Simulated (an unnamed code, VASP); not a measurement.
# Cross-check of HfBe2 between VASP and the unnamed code

Aim: how closely do two programs agree when they are given the same cell, functional and k mesh? The cell comes out of the VASP series on this material, whose earlier steps may have relaxed, scaled or displaced it; both programs get it as it stands.

Method: plane waves, with VASP 6.6.1 beside it; relaxation of cell and atoms at PBEsol with D3(BJ), in the unnamed code.

**1. Set-up**

The structure is hexagonal, space group P6/mmm (No. 191). The conventional cell has a = 3.715 Å, b = 3.715 Å, c = 3.113 Å, α = 90.00°, β = 90.00°, γ = 120.00°. Hf has 12 Be at 2.65 Å nearest. Be has 3 Be at 2.14 Å and 6 Hf at 2.65 Å nearest. Farther neighbours are not listed.

**2. The unnamed code: relaxation of cell and atoms, PBEsol with D3(BJ)**

The unnamed code runs on its default PAW (the set named soft_2) files.

The relaxed volume is the usual yardstick between codes: its relative difference is about their pressure difference at one cell divided by the bulk modulus.

input.yaml reads:

```yaml
crystal:
  lattice:
    - [3.7146952802, 0.0, 0.0]
    - [-1.85734764, 3.2170204799, 0.0]
    - [0.0, 0.0, 3.1132242027]
  atoms:
    - { symbol: Hf, position: [0.0, 0.0, 0.0] }
    - { symbol: Be, position: [0.6666666667, 0.3333333333, 0.5] }
    - { symbol: Be, position: [0.3333333333, 0.6666666667, 0.5] }
hamiltonian:
  xc: pbesol
  pseudopotentials: { kind: paw }
  dispersion: d3bj
kpoints:
  mp_grid: { grid: [12, 12, 12] }
scf:
  occupations: { method: methfessel_paxton, width: 0.15 }
relax:
  f_tol: 0.01
  max_steps: 60
  cell: { stress_tol: 0.05 }
output:
  forces: true
  stress: true
```

Command:

```
> dft run input.yaml --threads 4 --pin off --max-ram 9216MiB --backend cpu --events-out ev --progress --plain --runs-dir out
```

Numbers of over 12 decimals in the logs are rounded to 6 here.

The log of the run:

```text
Engine: dft, aarch64-unknown-linux-gnu
Pseudopotentials: kind: paw
Pseudopotential: Hf, paw, valence charge 26, recommended cutoff 420 eV (normal), Hf.paw
Pseudopotential: Be, paw, valence charge 2, recommended cutoff 420 eV (normal), Be.paw
Functional definition: PBEsol
  exchange = pbesol_x
  correlation = pbesol_c
Crystal: 3 atoms, lattice volume = 37.204 Å³
Basis set: ecut = 420 eV, 707 PW (Γ), exchange–correlation on 50×50×48 points (8 copies of the dense FFT grid, shifted against one another)
Bands: 19, of which v1, the nominal top of the filled ones, is band 15 counted from 1 (14 counted from 0)
Symmetry: 24 space group operations
Space group: P6/mmm (ITA 191), of the structure as read, at distance tolerance 3.3e-5 Å
k-points: 133 of 1728
Non-local potential: Hf, projectors of the file, l = 0: 3, l = 1: 2, l = 2: 2, l = 3: 3
Non-local potential: Be, projectors of the file, l = 0: 2, l = 1: 2, l = 2: 1
PAW form: soft (Blöchl's): semilocal exchange-correlation on the pseudo side does not see the compensation charge
PAW frozen core: Hf, regenerated for the run's functional, and the local potential with it (the file was generated under x = pbe(κ = 0.804, μ = 0.219515), c = pbe(β = 0.066725))
PAW frozen core: Be, regenerated for the run's functional, and the local potential with it (the file was generated under x = pbe(κ = 0.804, μ = 0.219515), c = pbe(β = 0.066725))
PAW one-centre angular grid: Hf, 590 points (default); XC on 64 Gauss nodes
PAW one-centre angular grid: Be, 110 points (default); XC on 64 Gauss nodes
Initial density: superposition of atomic densities (neutral atoms: chi_scale 0, normalization atom), corrected by the library's trained network
Initial wavefunctions: pseudopotential atomic-orbital guess
Functional: x = pbesol(κ = 0.804, μ = 0.123457), c = pbesol(β = 0.046)
SCF iter   1: F=—  HF=-15780.303762 eV  |F-HF|=—  |Δ(HF+E_count)|=         —  Δρ=7.09e-3  dr2=2.86e-2  ethr=1.77e-3  ⟨swp⟩=5.0  Hψ=10676  notcnv=0
preconditioner: auto → none  [metal: Δε(μ)=0.033 eV  Ē_g=16.341 eV  σ=0.150 eV  W_gap=0.19  n_scr=8 (ndim 8)  ℏωp=32.2 eV  f_vac=0.000  D(μ)=1.71/eV (n_scr^D=20)  sad-step TF]
SCF iter   2: F=—  HF=-15780.298411 eV  |F-HF|=—  |Δ(HF+E_count)|=   5.35e-3  S|Δr|=    0.00e0  Δρ=4.18e-3  dr2=9.71e-3  ethr=9.55e-5  ⟨swp⟩=1.0  Hψ=3591  notcnv=0
SCF iter   3: F=—  HF=-15780.295886 eV  |F-HF|=—  |Δ(HF+E_count)|=   2.53e-3  S|Δr|=    0.00e0  Δρ=8.20e-4  dr2=3.68e-4  ethr=3.24e-5  ⟨swp⟩=2.9  Hψ=4236  notcnv=0  defer=3
SCF iter   4: F=—  HF=-15780.295545 eV  |F-HF|=—  |Δ(HF+E_count)|=   3.41e-4  S|Δr|=    0.00e0  Δρ=2.46e-4  dr2=1.27e-5  ethr=1.23e-6  ⟨swp⟩=2.0  Hψ=4513  notcnv=0
SCF iter   5: F=—  HF=-15780.295561 eV  |F-HF|=—  |Δ(HF+E_count)|=   1.58e-5  S|Δr|=    0.00e0  Δρ=4.35e-5  dr2=7.75e-7  ethr=4.22e-8  ⟨swp⟩=2.0  Hψ=4408  notcnv=0
SCF iter   6: F=—  HF=-15780.295560 eV  |F-HF|=—  |Δ(HF+E_count)|=   9.49e-7  S|Δr|=    0.00e0  Δρ=1.29e-5  dr2=1.02e-7  ethr=3.33e-10  ⟨swp⟩=4.7  Hψ=9606  notcnv=0
SCF iter   7: F=-15780.295560 eV  HF=-15780.295560 eV  |F-HF|=2.11e-10  |Δ(HF+E_count)|=   4.12e-8  S|Δr|=    0.00e0  Δρ=2.64e-6  dr2=8.15e-10  ethr=3.33e-10  ⟨swp⟩=4.0  Hψ=8575  notcnv=0
SCF 1 converged in 7 iterations: F = -15780.295560 eV  dr2 = 8.15e-10
  greatest PAW one-centre occupation: 0.998 electrons in one spin orbital (limit 2), on the Hf atom at site 0 (counted from 0), in its partial waves of l = 3
relax step   1: F+E_penalty+E_count = -15780.29555965 eV  Δ(F+E_penalty+E_count) = +0.000e0 eV  max|allowed force component| = 4.780e-17 eV/Å  Δτ_max = 0.0000 Å  P = -0.135 GPa  Ω = 37.204 Å³  (7 SCF iters, dr2 threshold 1.00e-7 eV, accepted)
[...]
relax step   2: F+E_penalty+E_count = -15780.29558807 eV  Δ(F+E_penalty+E_count) = -2.842e-5 eV  max|allowed force component| = 9.252e-17 eV/Å  Δτ_max = 0.0000 Å  P = +0.065 GPa  Ω = 37.150 Å³  energy of the carried Pulay correction = +1.171e-5 eV  (4 SCF iters, dr2 threshold 7.07e-8 eV, accepted)
[...]
relax step   3: F+E_penalty+E_count = -15780.29558773 eV  Δ(F+E_penalty+E_count) = +3.373e-7 eV  max|allowed force component| = 6.322e-17 eV/Å  Δτ_max = 0.0000 Å  P = -0.007 GPa  Ω = 37.168 Å³  energy of the carried Pulay correction = +7.336e-6 eV  (3 SCF iters, dr2 threshold 2.61e-8 eV, accepted)
[...]
relax step   4: F+E_penalty+E_count = -15780.29558020 eV  Δ(F+E_penalty+E_count) = +7.535e-6 eV  max|allowed force component| = 6.168e-17 eV/Å  Δτ_max = 0.0000 Å  P = -0.008 GPa  Ω = 37.168 Å³  stress off target by 3.39e-2 GPa  SCF on the basis re-selected at this cell (its energy is not comparable with the rows above)  (4 SCF iters)
basis re-selected at this cell: Δ(F+E_penalty+E_count) = +7.535e-6 eV, ΔP = -0.000 GPa vs the last step (what re-selecting the basis moved, of the pressure what is left beyond the Pulay correction that the steps carried, after the strain that the cell walked since its last selection, with what the two solves' SCF thresholds leave and, on support functions, any second-order correction that the steps lacked; it is no m [...]
SCF converged after 4 iterations
Stability not checked: this state was not tested for a lower state beside it, because cold or Methfessel-Paxton smearing, or corrected tetrahedra, fill the levels in a way that the test cannot read (fill_not_monotonic; see scf.lower_state_search)
Free energy (F): -15780.295580 eV
Harris-Foulkes:  -15780.295580 eV  (|F-HF|=1.09e-11)
Internal energy: -15780.295452 eV  (E = F + TS)
E sigma→0 (E₀):  -15780.295548 eV
Entropy (-TS):   -0.000128 eV (-0.043 meV/atom)
Fermi energy:    14.236753 eV
--- Per-component energies (eV) ---
  E_band       = -46.138522
  E_kinetic    = 465.891023
  E_local      = -6075.923492  (includes V_loc(G=0)·N_el)
  E_nonlocal   = -1228.410147
  E_hartree    = 2842.056655
  E_xc         = -337.194435
  E_vxc        = -307.875077  (∫ρ·V_xc dr)
  E_paw        = -6922.187075  (= ΣΔE_a)
  E_vpaw       = 1416.065815  (= ΣTr[D̂ρ^β])
  E_aug_tail   = -0.000002  (compensation charges beyond the density's cutoff)
  E_ewald      = -4524.698201
  E_disp       = -1.099933  (pairwise vdW)
  E_core_change = 1.270154  (= ΣΔE_core)
  E_smearing   = -0.000128  (= −TS)
  E_closure    = 0.000000  (closes the sum)
  Σ components = -15780.295580   (vs F -15780.295580, Δ=0.00e0)
--- Forces (eV/Å), atoms counted from 1 ---
  atom   1  Hf     0.00000000     0.00000000     0.00000000
  atom   2  Be    -0.00000000     0.00000000    -0.00000000
  atom   3  Be     0.00000000    -0.00000000     0.00000000
  max |Σ_I F_I| component: 2.31e-18 eV/Å
--- Stress (GPa, compression-positive) ---
        0.005480      -0.000000       0.000000
       -0.000000       0.005480       0.000000
        0.000000       0.000000      -0.033885
  P = ⅓ Tr σ = -0.0076 GPa (-0.076 kbar)
--- Relaxed structure (3 steps of the walk, 3 accepted, 1 SCFs on fresh bases) ---
  F+E_penalty+E_count = -15780.29558020 eV   max|allowed force component| = 6.168e-17 eV/Å   (the final SCF, on the basis selected at the relaxed cell)
  cell:  # Å, volume = 37.1682 Å³
    - [3.712219, -5.769660592684924e-11, 0]
    - [-1.856109, 3.214876, 0]
    - [0, 0, 3.114392]
  atoms:
    - { symbol: Hf, position: [0, 0, 0] }
    - { symbol: Be, position: [0.666667, 0.333333, 0.500000] }
    - { symbol: Be, position: [0.333333, 0.666667, 0.500000] }
```

It took 8.5 s on 4 threads of Arm Neoverse N1, shared host; peak memory 0.39 GiB.

**3. VASP: relaxation of cell and atoms, PBEsol with D3(BJ)**

The same cell, functional, mesh and smearing now go to VASP, with its own data sets and cutoff.

Lines of VASP's logs that name or quote its potential files are left out.

INCAR reads:

```
SYSTEM = HfBe2
PREC = Accurate
ENCUT = 450
EDIFF = 1E-06
NELM = 100
ISMEAR = 1
SIGMA = 0.15
LREAL = .FALSE.
ALGO = Normal
GGA = PS
IVDW = 12
NBANDS = 13
LASPH = .TRUE.
LORBIT = 11
LWAVE = .FALSE.
LCHARG = .FALSE.
KPAR = 4
IBRION = 2
NSW = 50
ISIF = 3
EDIFFG = -0.006
```

POSCAR reads:

```
HfBe2
1.0
    3.7146952802      0.0000000000      0.0000000000
   -1.8573476400      3.2170204799      0.0000000000
    0.0000000000      0.0000000000      3.1132242027
Hf Be
1 2
Direct
    0.0000000000      0.0000000000      0.0000000000
    0.6666666667      0.3333333333      0.5000000000
    0.3333333333      0.6666666667      0.5000000000
```

KPOINTS reads:

```
Automatic mesh
0
Gamma
12 12 12
0 0 0
```

Potentials, in the order of the species: Hf_pv and Be (PBE family, release 64).

Command:

```
> mpirun -np 4 vasp_std
```

The log of the run:

```text
[banner, memory and clock lines left out]
running    4 mpi-ranks, on    1 nodes
 distrk:  each k-point on    1 cores,    4 groups
 distr:  one band on    1 cores,    1 groups

 POSCAR found type information on POSCAR HfBe
 POSCAR found :  2 types and       3 ions
|                                                                             |
|               ----> ADVICE to this user running VASP <----                  |
|                                                                             |
|     You enforced a specific xc type in the INCAR file but a different       |
|     [... a line on the potential file left out ...]
|     I HOPE YOU KNOW WHAT YOU ARE DOING!                                     |
|                                                                             |

 LDA part: xc-table for (Slater+PW92), standard interpolation
 POSCAR, INCAR and KPOINTS ok, starting setup
 FFT: planning ... GRIDC
 FFT: planning ... GRID_SOFT
 FFT: planning ... GRID
 WAVECAR not read
 entering main loop
       N       E                     dE             d eps       ncg     rms          rms(c)
DAV:   1     0.166900810833E+02    0.16690E+02   -0.65588E+03  3458   0.867E+02
DAV:   2    -0.196646279798E+02   -0.36355E+02   -0.34465E+02  4342   0.185E+02
DAV:   3    -0.208088260876E+02   -0.11442E+01   -0.11254E+01  4707   0.248E+01
DAV:   4    -0.208207511406E+02   -0.11925E-01   -0.11905E-01  4111   0.298E+00
DAV:   5    -0.208208981535E+02   -0.14701E-03   -0.14700E-03  4750   0.286E-01    0.530E+01
DAV:   6    -0.191298869304E+02    0.16910E+01   -0.27533E+00  4008   0.969E+00    0.371E+01
DAV:   7    -0.190428485716E+02    0.87038E-01   -0.14713E+00  4303   0.734E+00    0.635E+00
DAV:   8    -0.189641283513E+02    0.78720E-01   -0.38289E-01  3788   0.363E+00    0.651E-01
DAV:   9    -0.189625281635E+02    0.16002E-02   -0.17458E-02  4330   0.105E+00    0.351E-01
DAV:  10    -0.189624646365E+02    0.63527E-04   -0.56206E-04  4283   0.164E-01    0.257E-01
DAV:  11    -0.189624632163E+02    0.14202E-05   -0.67139E-05  4336   0.499E-02    0.356E-02
DAV:  12    -0.189624619400E+02    0.12763E-05   -0.74532E-06  4203   0.179E-02    0.207E-02
DAV:  13    -0.189624622757E+02   -0.33568E-06   -0.30255E-07  2264   0.414E-03
   1 F= -.20060978E+02 E0= -.20060955E+02  d E =-.200610E+02
 curvature:   0.00 expect dE= 0.000E+00 dE for cont linesearch  0.000E+00
 trial: gam= 0.00000 g(F)=  0.344E-50 g(S)=  0.114E-05 ort = 0.000E+00 (trialstep = 0.100E+01)
 search vector abs. value=  0.114E-05
 reached required accuracy - stopping structural energy minimisation
```

OUTCAR, selected parts (step 3):

```text
ion  position               nearest neighbor table
   1  0.000  0.000  0.000-   2 2.65   3 2.65   2 2.65   3 2.65   3 2.65   3 2.65   2 2.65   2 2.65
                             2 2.65   2 2.65   3 2.65   3 2.65
   2  0.667  0.333  0.500-   3 2.14   3 2.14   3 2.14   1 2.65   1 2.65   1 2.65   1 2.65   1 2.65
                             1 2.65
   3  0.333  0.667  0.500-   2 2.14   2 2.14   2 2.14   1 2.65   1 2.65   1 2.65   1 2.65   1 2.65
                             1 2.65

  LATTYP: Found a hexagonal cell.
 ALAT       =     3.7146952802
 C/A-ratio  =     0.8380833333

 Subroutine GETGRP returns: Found 24 space group operations
 (whereof 24 operations were pure point group operations)

The static configuration has the point symmetry D_6h.

 Found    133 irreducible k-points:

   k-points           NKPTS =    133   k-points in BZ     NKDIM =    133   number of bands    NBANDS=     13

   dimension x,y,z NGX =    28 NGY =   28 NGZ =   24
   dimension x,y,z NGXF=    56 NGYF=   56 NGZF=   48

   ENCUT  =  450.0 eV  33.07 Ry    5.75 a.u.   6.43  6.43  5.38*2*pi/ulx,y,z

   NELECT =      14.0000    total number of electrons

 k-points in reciprocal lattice and weights: Automatic mesh
   0.00000000  0.00000000  0.00000000       0.001
   0.08333333  0.00000000  0.00000000       0.003
   0.16666667  0.00000000  0.00000000       0.003
   0.25000000  0.00000000  0.00000000       0.003
   0.33333333  0.00000000  0.00000000       0.003
   0.41666667  0.00000000  0.00000000       0.003
   0.50000000  0.00000000  0.00000000       0.002
   0.08333333  0.08333333  0.00000000       0.003
   0.16666667  0.08333333  0.00000000       0.007
[...]
0.33333333  0.25000000  0.50000000       0.007
   0.33333333  0.33333333  0.50000000       0.001

 average (electrostatic) potential at core
       1 -36.2915       2 -33.4256       3 -33.4256

 E-fermi :   4.7425

 k-point     1 :       0.0000    0.0000    0.0000
  band No.  band energies     occupation
    ...
      3     -24.5984      2.00000
      4      -3.4452      2.00000
      5       3.6403      2.00000
      6       3.6403      2.00000
      7       4.2461      2.00003
      8       8.7595      0.00000
      9       9.6008      0.00000
     10       9.6008      0.00000
     11      10.7231      0.00000
     12      10.7231      0.00000
    ...

 k-point     2 :       0.0833    0.0000    0.0000
  band No.  band energies     occupation
    ...
      3     -24.5973      2.00000
      4      -3.3335      2.00000
      5       3.4588      2.00000
      6       3.7148      2.00000
      7       4.2534      2.00004
      8       8.2267      0.00000
      9       9.5667      0.00000
     10      10.2566      0.00000
     11      10.3157      0.00000
     12      10.4551      0.00000
    ...

 k-point     3 :       0.1667    0.0000    0.0000
  band No.  band energies     occupation
    ...
      3     -24.5942      2.00000
      4      -3.0079      2.00000
      5       2.9913      2.00000
      6       3.9255      2.00000
      7       4.2577      2.00005
      8       7.5569     -0.00000
      9       9.4756      0.00000
     10       9.5560      0.00000
     11       9.9196      0.00000
     12      11.2524      0.00000
    ...

 Edisp (eV)   -1.09852

  Total       0.00594     0.00594     0.00062     0.00000    -0.00000     0.00000
  in kB       0.25580     0.25580     0.02657     0.00000    -0.00000     0.00000
  external pressure =        0.18 kB  Pullay stress =        0.00 kB

  energy-cutoff  :      450.00
  volume of cell :       37.20
      direct lattice vectors                 reciprocal lattice vectors
     3.714695280  0.000000000  0.000000000     0.269201085  0.155423319  0.000000000
    -1.857347640  3.217020480  0.000000000     0.000000000  0.310846638  0.000000000
     0.000000000  0.000000000  3.113224203     0.000000000  0.000000000  0.321210403

 POSITION                                       TOTAL-FORCE (eV/Angst)
 -----------------------------------------------------------------------------------
      0.00000      0.00000      0.00000        -0.000000      0.000000      0.000000
      1.85735      1.07234      1.55661        -0.000000     -0.000000      0.000000
     -0.00000      2.14468      1.55661         0.000000      0.000000     -0.000000
 -----------------------------------------------------------------------------------
    total drift:                               -0.000000      0.000000      0.000000

  FREE ENERGIE OF THE ION-ELECTRON SYSTEM (eV)
  ---------------------------------------------------
  free  energy   TOTEN  =       -20.0609779726 eV

  energy  without entropy=      -20.0609089138  energy(sigma->0) =      -20.06095495

 reached required accuracy - stopping structural energy minimisation

 total charge
# of ion       s       p       d       tot
------------------------------------------
    1        0.335   6.553   1.597   8.486
    2        0.473   0.724   0.000   1.197
    3        0.473   0.724   0.000   1.197
--------------------------------------------------
tot          1.282   8.001   1.597  10.880

[... 3 further parts left out ...]
```

CONTCAR:

```
HfBe2
   1.00000000000000
     3.7146952801999999    0.0000000000000000    0.0000000000000000
    -1.8573476400000000    3.2170204799000000    0.0000000000000000
     0.0000000000000000    0.0000000000000000    3.1132242027000001
  Hf              Be
     1     2
Direct
     0.0000000000000000    0.0000000000000000    0.0000000000000000
     0.6666666667000030    0.3333333332999970    0.5000000000000000
     0.3333333332999970    0.6666666667000030    0.5000000000000000
```

Harder data sets than Hf_pv exist (the GW ones), and pressures, volumes and forces can shift noticeably with them. Dispersion corrections of this kind ignore metallic screening and tend to overbind metals.

**4. Side by side**

Known differences besides the PAW data sets themselves: both relaxations stop at a tolerance, which leaves soft axes loose, and VASP keeps its plane-wave basis; the data sets hold 30 valence electrons in the unnamed code (default PAW (the set named soft_2) files) and 14 in VASP; the cutoff is 420 eV in the unnamed code and 450 eV in VASP; the unnamed code makes its cores anew for this functional, VASP keeps those of its PBE data sets; the unnamed code adds a Pulay correction to the stress that steers its cell, VASP none. Total energies have different zeros and are not compared.

Compared:

| quantity | unnamed code | VASP | difference |
| --- | --- | --- | --- |
| volume (Å³) | 37.17 | 37.20 | -0.10 % |
| edge a after relaxation, in the typed setting (Å) | 3.712 | 3.715 | -0.07 % |
| edge c after relaxation, in the typed setting (Å) | 3.114 | 3.113 | +0.04 % |

The walks stopped with -0.01 GPa left in the unnamed code and 0.02 GPa in VASP; each walk ends within a tolerance, so the volume difference is uncertain by about these residues over the bulk modulus, most in soft cells.

**5. What came out**

```
difference in volume (relaxation of cell and atoms, PBEsol with D3(BJ)) : -0.096 %
```

In words: The difference in volume is -0.096 % (relaxation of cell and atoms, PBEsol with D3(BJ)), within the 1.2 % picked in this series as the mark of a large difference, as far as the stopping tolerances let one tell. Differences of this kind measure data sets and numerical settings, not the functional's error against experiment.

[Lines on the potential files, build, host, timing and source positions are cut from VASP's logs without a mark.]

[Logs are printed without paths, hosts, clocks, repeated set-up lines and the standing remarks that a program may print on its own settings, such as how far it seeks lower states.]

[Hosts, paths, dates, database ids (printed as entryN), source tags and the programs' standing remarks are cut or masked in the printed files.]
